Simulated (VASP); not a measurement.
# BeBr2 (Ibam) in VASP: notebook

The runs below take BeBr2 through single point, with r2SCAN.

Program: VASP 6.6.1. These are calculated values, not measurements. Logs are shortened: lines on timing, memory, paths and dates and some standing lists are left out, and cuts for length are marked.

**1. Starting point**

It takes space group Ibam (No. 72, orthorhombic). Conventional cell: a = 5.754 Å, b = 10.747 Å, c = 5.561 Å, α = 90.00°, β = 90.00°, γ = 90.00°. Be (site symmetry 222) has 4 Br at 2.19 Å as nearest neighbours. Br (site symmetry m) is surrounded by 2 Be at 2.19 Å.

**2. Single point, r2SCAN**

The input, POSCAR:

```
BeBr2
1.0
   -2.8768151644      5.3735154525      2.7806664039
    2.8768151644     -5.3735154525      2.7806664039
    2.8768151644      5.3735154525     -2.7806664039
Be Br
2 4
Direct
    0.2500000000      0.2500000000      0.0000000000
    0.7500000000      0.7500000000      0.0000000000
    0.1117307387      0.2080968303      0.3198275690
    0.8882692613      0.7919031697      0.6801724310
    0.3882692613      0.7080968303      0.0963660916
    0.6117307387      0.2919031697      0.9036339084
```

The input, INCAR.step1:

```
PREC = Accurate ; ENCUT = 520
ISMEAR = 0 ; SIGMA = 0.02
LREAL = False ; LASPH = True
NELM = 100 ; NBANDS = 25
GGA = PE ; ALGO = Normal
EDIFF = 1E-4 ; LWAVE = True
LCHARG = False
```

The input, INCAR.step2:

```
PREC = Accurate ; ENCUT = 520
EDIFF = 1E-7 ; ISMEAR = 0
SIGMA = 0.02 ; LREAL = False
LASPH = True ; NELM = 100
ALGO = Normal ; ISIF = 2
LWAVE = False ; LCHARG = False
METAGGA = R2SCAN ; LMIXTAU = True
NBANDS = 25 ; ISTART = 1
```

The input, KPOINTS:

```
regular mesh
0
Gamma
  6 6 6
```

Potentials or basis: VASP PAW PBE potentials, release 64 (Be, Br).

Started as:

```
> cat potpaw_PBE.64/Be/POTCAR potpaw_PBE.64/Br/POTCAR > POTCAR
> cp INCAR.step1 INCAR
> mpirun -np 1 vasp_std > vasp.out
> cp INCAR.step2 INCAR
> mpirun -np 1 vasp_std > vasp.out
```

OUTCAR:

```text
PREC = Accurate
   ENCUT = 520
   EDIFF = 1E-7
   ISMEAR = 0
   LREAL = False
   LASPH = True
   NELM = 100
   ISIF = 2
   METAGGA = R2SCAN
   ISTART = 1

 ion  position               nearest neighbor table
   1  0.250  0.250  0.000-   6 2.19   4 2.19   3 2.19   5 2.19
   2  0.750  0.750  0.000-   5 2.19   4 2.19   3 2.19   6 2.19
   3  0.112  0.208  0.320-   1 2.19   2 2.19
   4  0.888  0.792  0.680-   1 2.19   2 2.19
   5  0.388  0.708  0.096-   2 2.19   1 2.19
   6  0.612  0.292  0.904-   1 2.19   2 2.19

  LATTYP: Found a body centered orthorhombic cell.
 ALAT       =     5.5613328078
 B/A-ratio  =     1.0345775964
 C/A-ratio  =     1.9324559915

  Lattice vectors:

 A1 = (   2.8768151644,   5.3735154525,  -2.7806664039)
 A2 = (  -2.8768151644,   5.3735154525,   2.7806664039)
 A3 = (   2.8768151644,  -5.3735154525,   2.7806664039)

Analysis of symmetry for initial positions (statically):
=====================================================================
 Subroutine PRICEL returns:
 Original cell was already a primitive cell.

 Routine SETGRP: Setting up the symmetry group for a
 body centered orthorhombic supercell.

 Subroutine GETGRP returns: Found  8 space group operations
 (whereof  4 operations were pure point group operations)
 out of a pool of  8 trial point group operations.

The static configuration has the point symmetry C_2h.
 The point group associated with its full space group is D_2h.

Analysis of symmetry for dynamics (positions and initial velocities):
=====================================================================
 Subroutine PRICEL returns:
 Original cell was already a primitive cell.

 Routine SETGRP: Setting up the symmetry group for a
 body centered orthorhombic supercell.

 Subroutine GETGRP returns: Found  8 space group operations
 (whereof  4 operations were pure point group operations)
 out of a pool of  8 trial point group operations.

The dynamic configuration has the point symmetry C_2h.
 The point group associated with its full space group is D_2h.

 Subroutine INISYM returns: Found  8 space group operations
 (whereof  4 operations are pure point group operations),
 and found     1 'primitive' translations

----------------------------------------------------------------------------------------

                                     Primitive cell

  volume of cell :     171.9410

  direct lattice vectors                    reciprocal lattice vectors
    -2.876815164  5.373515453  2.780666404     0.000000000  0.093048955  0.179813011
     2.876815164 -5.373515453  2.780666404     0.173803311  0.000000000  0.179813011
     2.876815164  5.373515453 -2.780666404     0.173803311  0.093048955  0.000000000

  length of vectors
     6.699465610  6.699465610  6.699465610     0.202461915  0.250080607  0.197143853

  position of ions in fractional coordinates (direct lattice)
     0.250000000  0.250000000  0.000000000
     0.750000000  0.750000000  0.000000000
     0.111730739  0.208096830  0.319827569
     0.888269261  0.791903170  0.680172431
     0.388269261  0.708096830  0.096366092
     0.611730739  0.291903170  0.903633908

  ion indices of the primitive-cell ions
   primitive index   ion index
                 1           1
                 2           2
                 3           3
                 4           4
                 5           5
                 6           6

----------------------------------------------------------------------------------------

 KPOINTS: regular mesh

Automatic generation of k-mesh.
 Grid dimensions read from file:
 generate k-points for:    6    6    6

 Generating k-lattice:

  Cartesian coordinates                     Fractional coordinates (reciprocal lattice)
     0.000000000  0.015508159  0.029968835     0.166666667 -0.000000000  0.000000000
     0.028967218  0.000000000  0.029968835     0.000000000  0.166666667  0.000000000
     0.028967218  0.015508159  0.000000000     0.000000000 -0.000000000  0.166666667

  Length of vectors
     0.033743653  0.041680101  0.032857309

  Shift w.r.t. Gamma in fractional coordinates (k-lattice)
     0.000000000  0.000000000  0.000000000

 Subroutine IBZKPT returns following result:
 ===========================================

 Found     46 irreducible k-points:

 Following reciprocal coordinates:
            Coordinates               Weight
  0.000000  0.000000  0.000000      1.000000
  0.166667  0.000000  0.000000      4.000000
  0.333333 -0.000000  0.000000      4.000000
  0.500000  0.000000 -0.000000      2.000000
  0.000000  0.166667  0.000000      4.000000
  0.166667  0.166667 -0.000000      8.000000
[... 16 lines left out ...]
 -0.166667  0.166667  0.166667      2.000000
  0.166667  0.333333  0.166667      4.000000
 [... further k-points ...]
   k-points           NKPTS =     46   k-points in BZ     NKDIM =     46   number of bands    NBANDS=     25
   number of dos      NEDOS =    301   number of ions     NIONS =      6
   total plane-waves  NPLWV = 125000
   dimension x,y,z NGX =    50 NGY =   50 NGZ =   50
   dimension x,y,z NGXF=   100 NGYF=  100 NGZF=  100
   ions per type =               2   4
   NGX,Y,Z   is equivalent  to a cutoff of  12.41, 12.41, 12.41 a.u.
   NGXF,Y,Z  is equivalent  to a cutoff of  24.81, 24.81, 24.81 a.u.
 SYSTEM =  unknown system
   PREC   = accura    normal or accurate (medium, high low for compatibility)
   ISTART =      1    job   : 0-new  1-cont  2-samecut
   ICHARG =      0    charge: 1-file 2-atom 10-const
   ISPIN  =      1    spin polarized calculation?
   LNONCOLLINEAR =      F non collinear calculations
   LSORBIT =      F    spin-orbit coupling
   LASPH  =      T    aspherical Exc in radial PAW
   ENCUT  =  520.0 eV  38.22 Ry    6.18 a.u.  12.46 12.46 12.46*2*pi/ulx,y,z
   NELM   =    100;   NELMIN=  2; NELMDL=  0     # of ELM steps
   EDIFF  = 0.1E-06   stopping-criterion for ELM
   LREAL  =      F    real-space projection
   EDIFFG = 0.1E-05   stopping-criterion for IOM
   NSW    =      0    number of steps for IOM
   IBRION =     -1    ionic relax: 0-MD 1-quasi-New 2-CG
   NFREE  =      0    steps in history (QN), initial steepest desc. (CG)
   ISIF   =      2    stress and relaxation
   ISYM   =      2    0-nonsym 1-usesym 2-fastsym
   POTIM  = 0.5000    time-step for ionic-motion
   TEBEG  =    0.0;   TEEND  =   0.0 temperature during run
   PSTRESS=    0.0 pullay stress
   NELECT =      32.0000    total number of electrons
   NUPDOWN=      -1.0000    fix difference up-down
   EMIN   =  10.00;   EMAX   =-10.00  energy-range for DOS
   EFERMI =   0.00;   METHOD = LEGACY
   ISMEAR =     0;   SIGMA  =   0.02  broadening in eV -4-tet -1-fermi 0-gaus
   EFERMI_NEDOS =   21; number of points for ismear=-14 and -15
   IALGO  =     38    algorithm
   IMIX   =      4    mixing-type and parameters
     AMIX     =   0.40;   BMIX     =  1.00
     AMIX_MAG =   1.60;   BMIX_MAG =  1.00
  volume/ion in A,a.u.               =      28.66       193.39
  Fermi-wavevector in a.u.,A,eV,Ry     =   0.934685  1.766298 11.886527  0.873635
  Thomas-Fermi vector in A             =   2.061515
   LORBIT       =      0    0 simple, 1 ext, 2 COOP (PROOUT), +10 PAW based schemes
   METAGGA = R2SCAN    functional components
   LHFCALC =     F    Hartree Fock is set to
   AEXX    =    0.0000 exact exchange contribution
   IVDW    =     0    specifies the selected vdW correction
   LEPSILON=     F    determine dielectric tensor
   LRPA    =     F    only Hartree local field effects (RPA)
 non-spin polarized calculation
 Gauss-broadening in eV      SIGMA  =   0.02
  energy-cutoff  :      520.00
  volume of cell :      171.94
 maximum number of plane-waves:      4651
 NGX is ok and might be reduce to    50
   NGX = 25   NGY = 25   NGZ = 25

 number of electron      31.9999999 magnetization

 Free energy of the ion-electron system (eV)
  ---------------------------------------------------
  ext. energy  EPLUGINS =         0.00000000
  ---------------------------------------------------
  free energy    TOTEN  =       -68.68471068 eV

  energy without entropy =      -68.68471068  energy(sigma->0) =      -68.68471068

 E-fermi :  -1.2287     XC(G=0):  -7.8807

 val. band max:       -1.3588659648   @ k =  -0.3333   0.3333   0.1667
 cond. band min:       4.6076148536   @ k =   0.0000   0.0000   0.0000
 fundamental gap:      5.9664808184
 Fermi energy:        -1.2286648233

 k-point     1 :       0.0000    0.0000    0.0000
  band No.  band energies     occupation
      1     -16.0097      2.00000
      2     -15.2264      2.00000
      3     -15.0617      2.00000
      4     -15.0413      2.00000
      5      -5.3588      2.00000
      6      -5.0038      2.00000
[... 17 lines left out ...]
     24       7.9725      0.00000
     25       8.5945      0.00000

 k-point     2 :       0.1667    0.0000    0.0000
  band No.  band energies     occupation
      1     -15.9565      2.00000
      2     -15.2759      2.00000
      3     -15.0687      2.00000
      4     -15.0501      2.00000
      5      -5.3206      2.00000
      6      -5.1978      2.00000
[... 17 lines left out ...]
     24       8.0895      0.00000
     25       8.1316      0.00000

 k-point     3 :       0.3333   -0.0000    0.0000
  band No.  band energies     occupation
      1     -15.8106      2.00000
      2     -15.4148      2.00000
      3     -15.0811      2.00000
      4     -15.0691      2.00000
      5      -5.2815      2.00000
      6      -5.2609      2.00000
[... 552 lines left out ...]
 k-point    23 :      -0.1667    0.1667    0.1667
  band No.  band energies     occupation
      1     -15.9363      2.00000
      2     -15.2326      2.00000
      3     -15.1212      2.00000
      4     -15.0687      2.00000
      5      -5.2335      2.00000
      6      -4.9651      2.00000
[... 17 lines left out ...]
     24       8.1804      0.00000
     25       8.3619      0.00000

 k-point    24 :       0.1667    0.3333    0.1667
  band No.  band energies     occupation
      1     -15.5717      2.00000
      2     -15.5717      2.00000
      3     -15.1223      2.00000
      4     -15.1223      2.00000
      5      -5.3841      2.00000
      6      -5.3841      2.00000
[... 17 lines left out ...]
     24       7.3866      0.00000
     25       8.7923      0.00000

 [... further k-points ...]
[... 5 lines left out ...]
  --------------------------------------------------------------------------------------
  -------------------------------------------------------------------------------------
  Total        0.0667084      0.0563396      0.0953710      0.0000000      0.0000000      0.0000000
  in kB        0.6216011      0.5249825      0.8886848      0.0000000      0.0000000      0.0000000
  external PRESSURE =       0.6784228 kB  Pullay stress =       0.0000000 kB

 VOLUME and BASIS-vectors are now :
 -----------------------------------------------------------------------------
  energy-cutoff  :      520.00
  volume of cell :      171.94
      direct lattice vectors                 reciprocal lattice vectors
    -2.876815164  5.373515453  2.780666404     0.000000000  0.093048955  0.179813011
     2.876815164 -5.373515453  2.780666404     0.173803311  0.000000000  0.179813011
     2.876815164  5.373515453 -2.780666404     0.173803311  0.093048955  0.000000000

 POSITION                                       TOTAL-FORCE (eV/Angst)
 -----------------------------------------------------------------------------------
      0.00000      0.00000      1.39033         0.000000      0.000000     -0.000000
      0.00000      0.00000      4.17100         0.000000      0.000000     -0.000000
      1.19731      1.20077      0.00000         0.012485      0.012002     -0.000000
      1.67950      4.17274      2.78067        -0.012485     -0.012002      0.000000
      1.19731     -1.20077      2.78067         0.012485     -0.012002      0.000000
      1.67950      6.57429     -0.00000        -0.012485      0.012002     -0.000000
 -----------------------------------------------------------------------------------
    total drift:                                0.000000      0.000000     -0.000000

  FREE ENERGIE OF THE ION-ELECTRON SYSTEM (eV)
  ---------------------------------------------------
  free  energy   TOTEN  =       -68.6847106834 eV

  energy  without entropy=      -68.6847106834  energy(sigma->0) =      -68.68471068
```

Run time: 7.6 min. Hardware: 1 thread of Intel Xeon 6975P-C (Granite Rapids), shared host; peak memory 0.46 GiB.

Results:

```yaml
Free_energy: -68.6847 eV
Pressure: 0.1 GPa
Largest_force: 0.017 eV/Å
Band_gap_on_the_k_mesh: 5.97 eV, indirect (least direct gap 6.23 eV)
```

Forces on the atoms (eV/Å):
```
Be   0.000  0.000  0.000
Be   0.000  0.000  0.000
Br   0.012  0.012  0.000
Br  -0.012 -0.012  0.000
Br   0.012 -0.012  0.000
Br  -0.012  0.012  0.000
```

Caveat: the PAW data sets were made with another functional, which shifts forces and pressure a little. A k mesh can miss the band edges.

**3. Single point, r2SCAN**

POSCAR is that of step 2.

INCAR.step1 is that of step 2.

INCAR.step2 is that of step 2.

The input, KPOINTS:

```
Automatic mesh
0
Gamma
  6 6 6
```

Potentials or basis: VASP PAW PBE potentials, release 64 (Be, Br).

Started as:

```
> cat potpaw_PBE.64/Be/POTCAR potpaw_PBE.64/Br/POTCAR > POTCAR
> cp INCAR.step1 INCAR
> mpirun -np 1 vasp_std > vasp.out
> cp INCAR.step2 INCAR
> mpirun -np 1 vasp_std > vasp.out
```

It took 19 min on 1 thread of Intel Xeon Platinum 8259CL at 2.50GHz (Skylake/Cascade Lake), shared host; peak memory 0.47 GiB.

It converged, with:

```yaml
Free_energy: -68.6847 eV
Pressure: 0.1 GPa
Largest_force: 0.017 eV/Å
Band_gap_on_the_k_mesh: 5.97 eV, indirect (least direct gap 6.23 eV)
```

Forces in eV/Å, atoms in the order of the input:
```
Be   0.000  0.000  0.000
Be   0.000  0.000  0.000
Br   0.012  0.012  0.000
Br  -0.012 -0.012  0.000
Br   0.012 -0.012  0.000
Br  -0.012  0.012  0.000
```

Levels at points of the mesh, in eV from the valence-band top:
| k point | band 14 | band 15 | band 16 | band 17 | band 18 | band 19 |
| --- | --- | --- | --- | --- | --- | --- |
| (0.00, 0.00, 0.00) | -0.32 | -0.29 | -0.27 | 5.97 | 6.18 | 7.53 |
| (0.50, 0.00, 0.00) | -0.85 | -0.26 | -0.26 | 7.00 | 7.00 | 8.28 |
| (0.00, 0.50, 0.00) | -0.48 | -0.34 | -0.34 | 6.95 | 6.95 | 7.71 |
| (0.50, 0.50, 0.00) | -0.81 | -0.55 | -0.01 | 7.27 | 7.43 | 7.68 |
| (0.50, 0.50, 0.50) | -0.79 | -0.57 | -0.20 | 6.40 | 6.78 | 6.89 |

Caveat: the PAW data sets were made with another functional, which shifts forces and pressure a little.
